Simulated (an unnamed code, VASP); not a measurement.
# Sb2Se3 (Antimonselite) in two plane-wave programs

Wanted: the spread between two codes on one cell, functional and k mesh. The cell is taken from a series of runs on this material, whose earlier steps may have relaxed, scaled, displaced or heated it; both programs get it as it stands.

Main program and level: unnamed code; plane waves, with VASP 6.6.1 beside it; PBEsol.

## 1. The structure

The structure is orthorhombic, space group Pnma (No. 62). Conventional cell: a = 11.770 Å, b = 3.962 Å, c = 11.620 Å, α = 90.00°, β = 90.00°, γ = 90.00°. Sb has 6 Se at 2.66 to 3.26 Å nearest. Nearest to Sb lie 5 Se at 2.58 to 2.98 Å. Se has 5 Sb at 2.58 to 3.22 Å nearest. Se has 3 Sb at 2.66 to 3.26 Å nearest. Se has 3 Sb at 2.66 to 2.78 Å nearest. Farther neighbours and most contacts between anions are not listed.

## 2. The unnamed code: single point, PBEsol

The unnamed code runs on its default PAW (the set named soft_2) files.

With cell and atoms fixed, the geometry can't cause a difference; cores, projectors, grids and the points listed under the comparison can.

The input, input.yaml:

```yaml
crystal:
  lattice:
    - [11.77, 0.0, 0.0]
    - [0.0, 3.962, 0.0]
    - [0.0, 0.0, 11.62]
  atoms:
    - { symbol: Sb, position: [0.0305, 0.25, 0.328] }
    - { symbol: Sb, position: [0.9695, 0.75, 0.672] }
    - { symbol: Sb, position: [0.4695, 0.75, 0.828] }
    - { symbol: Sb, position: [0.5305, 0.25, 0.172] }
    - { symbol: Sb, position: [0.1478, 0.75, 0.0397] }
    - { symbol: Sb, position: [0.8522, 0.25, 0.9603] }
    - { symbol: Sb, position: [0.3522, 0.25, 0.5397] }
    - { symbol: Sb, position: [0.6478, 0.75, 0.4603] }
    - { symbol: Se, position: [0.0534, 0.25, 0.8732] }
    - { symbol: Se, position: [0.9466, 0.75, 0.1268] }
    - { symbol: Se, position: [0.4466, 0.75, 0.3732] }
    - { symbol: Se, position: [0.5534, 0.25, 0.6268] }
    - { symbol: Se, position: [0.1302, 0.75, 0.4434] }
    - { symbol: Se, position: [0.8698, 0.25, 0.5566] }
    - { symbol: Se, position: [0.3698, 0.25, 0.9434] }
    - { symbol: Se, position: [0.6302, 0.75, 0.0566] }
    - { symbol: Se, position: [0.2132, 0.25, 0.1935] }
    - { symbol: Se, position: [0.7868, 0.75, 0.8065] }
    - { symbol: Se, position: [0.2868, 0.75, 0.6935] }
    - { symbol: Se, position: [0.7132, 0.25, 0.3065] }
kpoints:
  mp_grid: { grid: [2, 6, 2] }
  band_path:
    path:
      - [0.0, 0.0, 0.0]
      - [0.5, 0.0, 0.0]
      - [0.5, 0.5, 0.0]
      - [0.0, 0.5, 0.0]
      - [0.0, 0.0, 0.5]
      - [0.5, 0.0, 0.5]
      - [0.5, 0.5, 0.5]
      - [0.0, 0.5, 0.5]
      - [0.0, 0.0, 0.25]
    npoints: 1
hamiltonian:
  xc: pbesol
scf:
  occupations: { method: fixed }
  n_extra_bands: 10
output:
  eigenvalues: true
  forces: true
  stress: true
```

The run is started by

```bash
dft run input.yaml --threads 32 --pin off --max-ram 82944MiB --backend cuda --events-out ev --progress --plain --runs-dir out --devices 1 --max-vram 78GiB
```

Numbers of over 12 decimals in the logs are rounded to 6 here.

The program printed:

```text
scf.n_extra_bands = 10 over 156 filled bands (N_el = 312.0): the run solves 166 bands
GPUs: using 1 of 1 available (devices: 1).
Engine: dft, aarch64-unknown-linux-gnu
Pseudopotentials: kind: paw
Pseudopotential: Sb, paw, valence charge 15, recommended cutoff 420 eV (normal), Sb.paw
Pseudopotential: Se, paw, valence charge 16, recommended cutoff 420 eV (normal), Se.paw
Functional definition: PBEsol
  exchange = pbesol_x
  correlation = pbesol_c
device memory: the entry about to start is reckoned to put 24.0 GiB on a device that reports 163.0 GiB free (of which the cap on the GPU budget leaves the run 78.0 GiB)
GPU FFT provider: cuFFT
GPU libraries: cuBLAS 13.8.1, cuFFT 12.4.0, cuSOLVER 12.3.2
GPU matrix products: emulated (plane waves: as basis.precision tells), large ones in fixed point in workspaces of 1.00 GiB
Crystal: 20 atoms, lattice volume = 541.872 Å³
Basis set: ecut = 420 eV, 10641 PW (Γ), exchange–correlation on 160×54×160 points (8 copies of the dense FFT grid, shifted against one another)
Bands: 166, of which v1, the nominal top of the filled ones, is band 156 counted from 1 (155 counted from 0)
Symmetry: 8 space group operations
Space group: Pnma (ITA 62), of the structure as read, at distance tolerance 8.2e-5 Å
k-points: 16 of 24
Non-local potential: Sb, projectors of the file, l = 0: 2, l = 1: 2, l = 2: 2, l = 3: 2
Non-local potential: Se, projectors of the file, l = 0: 2, l = 1: 2, l = 2: 3, l = 3: 1
PAW form: soft (Blöchl's): semilocal exchange-correlation on the pseudo side does not see the compensation charge
PAW frozen core: Sb, regenerated for the run's functional, and the local potential with it (the file was generated under x = pbe(κ = 0.804, μ = 0.219515), c = pbe(β = 0.066725))
PAW frozen core: Se, regenerated for the run's functional, and the local potential with it (the file was generated under x = pbe(κ = 0.804, μ = 0.219515), c = pbe(β = 0.066725))
PAW one-centre angular grid: Sb, 590 points (default); XC on 64 Gauss nodes
PAW one-centre angular grid: Se, 590 points (default); XC on 64 Gauss nodes
Initial density: superposition of atomic densities (neutral atoms: chi_scale 0, normalization atom), corrected by the library's trained network
Initial wavefunctions: pseudopotential atomic-orbital guess
GPU buffer pool allocated for 172800 grid points (all kernels)
GPU transforms: local potential and band sums: pruned to the plane-wave sphere, on 80×27×80
Functional: x = pbesol(κ = 0.804, μ = 0.123457), c = pbesol(β = 0.046)
SCF iter   1: F=—  HF=-116360.182846 eV  |F-HF|=—  |Δ(HF+E_count)|=         —  Δρ=2.81e-3  dr2=6.95e-2  ethr=1.77e-3  ⟨swp⟩=5.0  Hψ=8792  notcnv=0  defer=102
preconditioner: auto → Resta (q_TF=auto, 2.488 Å⁻¹)  ε∞=5.9  [insulator: Δε(μ)=0.971 eV  Ē_g=7.602 eV  n_scr=142 (ndim 8)  ℏωp=16.9 eV  f_vac=0.051  ε∞_Penn≈5.9]
SCF iter   2: F=—  HF=-116360.161237 eV  |F-HF|=—  |Δ(HF+E_count)|=   2.16e-2  Δρ=1.44e-3  dr2=1.27e-2  ethr=2.23e-5  ⟨swp⟩=2.1  Hψ=4152  notcnv=0  defer=124
SCF iter   3: F=—  HF=-116360.160273 eV  |F-HF|=—  |Δ(HF+E_count)|=   9.64e-4  Δρ=3.93e-4  dr2=9.59e-4  ethr=4.08e-6  ⟨swp⟩=2.1  Hψ=4151  notcnv=0  defer=124
SCF iter   4: F=—  HF=-116360.160619 eV  |F-HF|=—  |Δ(HF+E_count)|=   3.46e-4  Δρ=1.57e-4  dr2=1.51e-4  ethr=3.07e-7  ⟨swp⟩=2.0  Hψ=3631  notcnv=0  defer=108
SCF iter   5: F=—  HF=-116360.159593 eV  |F-HF|=—  |Δ(HF+E_count)|=   1.03e-3  Δρ=3.36e-5  dr2=1.22e-5  ethr=4.84e-8  ⟨swp⟩=2.0  Hψ=4754  notcnv=0  defer=78
SCF iter   6: F=—  HF=-116360.160972 eV  |F-HF|=—  |Δ(HF+E_count)|=   1.38e-3  Δρ=1.79e-5  dr2=2.65e-6  ethr=3.91e-9  ⟨swp⟩=2.0  Hψ=4754  notcnv=0  defer=78
SCF iter   7: F=—  HF=-116360.160973 eV  |F-HF|=—  |Δ(HF+E_count)|=   6.62e-7  Δρ=6.41e-6  dr2=3.45e-7  ethr=8.48e-10  ⟨swp⟩=2.0  Hψ=4626  notcnv=0  defer=78
SCF iter   8: F=-116360.160973 eV  HF=-116360.160973 eV  |F-HF|=1.17e-8  |Δ(HF+E_count)|=   1.58e-7  Δρ=2.38e-6  dr2=6.53e-8  ethr=3.21e-11  ⟨swp⟩=10.6  Hψ=14421  notcnv=0
SCF 1 converged in 8 iterations: F = -116360.160973 eV  dr2 = 6.53e-8
  greatest PAW one-centre occupation: 1.000 electrons in one spin orbital (limit 2), on the Se atom at site 11 (counted from 0), in its partial waves of l = 2
device memory: the entry about to start is reckoned to put 13.3 GiB on a device that reports 162.9 GiB free (of which the cap on the GPU budget leaves the run 78.0 GiB)
NSCF: frozen V_eff on 9 k-points
SCF converged after 8 iterations
Free energy (F): -116360.160973 eV
Harris-Foulkes:  -116360.160973 eV  (|F-HF|=1.17e-8)
Internal energy: -116360.160973 eV  (E = F + TS)
E sigma→0 (E₀):  -116360.160973 eV
Fermi energy:    8.264067 eV
--- Per-component energies (eV) ---
  E_band       = -6019.802260
  E_kinetic    = 3076.399873
  E_local      = -43056.659363  (includes V_loc(G=0)·N_el)
  E_nonlocal   = -4202.310024
  E_hartree    = 20717.345591
  E_xc         = -2340.400173
  E_vxc        = -1949.857483  (∫ρ·V_xc dr)
  E_paw        = -58401.844825  (= ΣΔE_a)
  E_vpaw       = -1322.076457  (= ΣTr[D̂ρ^β])
  E_aug_tail   = -0.007113  (compensation charges beyond the density's cutoff)
  E_ewald      = -32167.441200
  E_core_change = 14.756261  (= ΣΔE_core)
  E_smearing   = -0.000000  (= −TS)
  E_closure    = 0.000000  (closes the sum)
  Σ components = -116360.160973   (vs F -116360.160973, Δ=0.00e0)
--- Forces (eV/Å), atoms counted from 1 ---
  atom   1  Sb    -0.29492599    -0.00000000    -0.15188113
  atom   2  Sb     0.29492599     0.00000000     0.15188113
  atom   3  Sb     0.29492599     0.00000000    -0.15188113
  atom   4  Sb    -0.29492599     0.00000000     0.15188113
  atom   5  Sb     0.11022355     0.00000000    -0.27182387
  atom   6  Sb    -0.11022355     0.00000000     0.27182387
  atom   7  Sb    -0.11022355     0.00000000    -0.27182387
  atom   8  Sb     0.11022355     0.00000000     0.27182387
  atom   9  Se     0.21864792    -0.00000000    -0.22734997
  atom  10  Se    -0.21864792     0.00000000     0.22734997
  atom  11  Se    -0.21864792     0.00000000    -0.22734997
  atom  12  Se     0.21864792    -0.00000000     0.22734997
  atom  13  Se     0.12264416     0.00000000     0.22226037
  atom  14  Se    -0.12264416     0.00000000    -0.22226037
  atom  15  Se    -0.12264416     0.00000000     0.22226037
  atom  16  Se     0.12264416     0.00000000    -0.22226037
  atom  17  Se     0.16505698     0.00000000     0.06652564
  atom  18  Se    -0.16505698     0.00000000    -0.06652564
  atom  19  Se    -0.16505698     0.00000000     0.06652564
  atom  20  Se     0.16505698     0.00000000    -0.06652564
  max |Σ_I F_I| component: 8.33e-17 eV/Å
--- Stress (GPa, compression-positive) ---
        0.887341       0.000000       0.000000
        0.000000       0.454840       0.000000
        0.000000       0.000000       0.023580
  P = ⅓ Tr σ = 0.4553 GPa (4.553 kbar)
--- Band table (eV; the first three rows and the last of 16) ---
[... rows of the band table ...]
```

The job ended after 1.7 s (1 × NVIDIA GB200 (shared by up to 2 runs) with 32 threads of Arm Neoverse V2, shared host; peak memory 1.3 GiB).

[end of part 1 of 2]

[Lines on the potential files, build, host, timing and source positions are cut from VASP's logs without a mark.]

[Logs are printed without paths, hosts, clocks, repeated set-up lines and the standing remarks that a program may print on its own settings, such as how far it seeks lower states.]

[Hosts, paths, dates, database ids (printed as entryN), source tags and the programs' standing remarks are cut or masked in the printed files.]

[VASP runs that did not converge can be left out without a line of their own.]
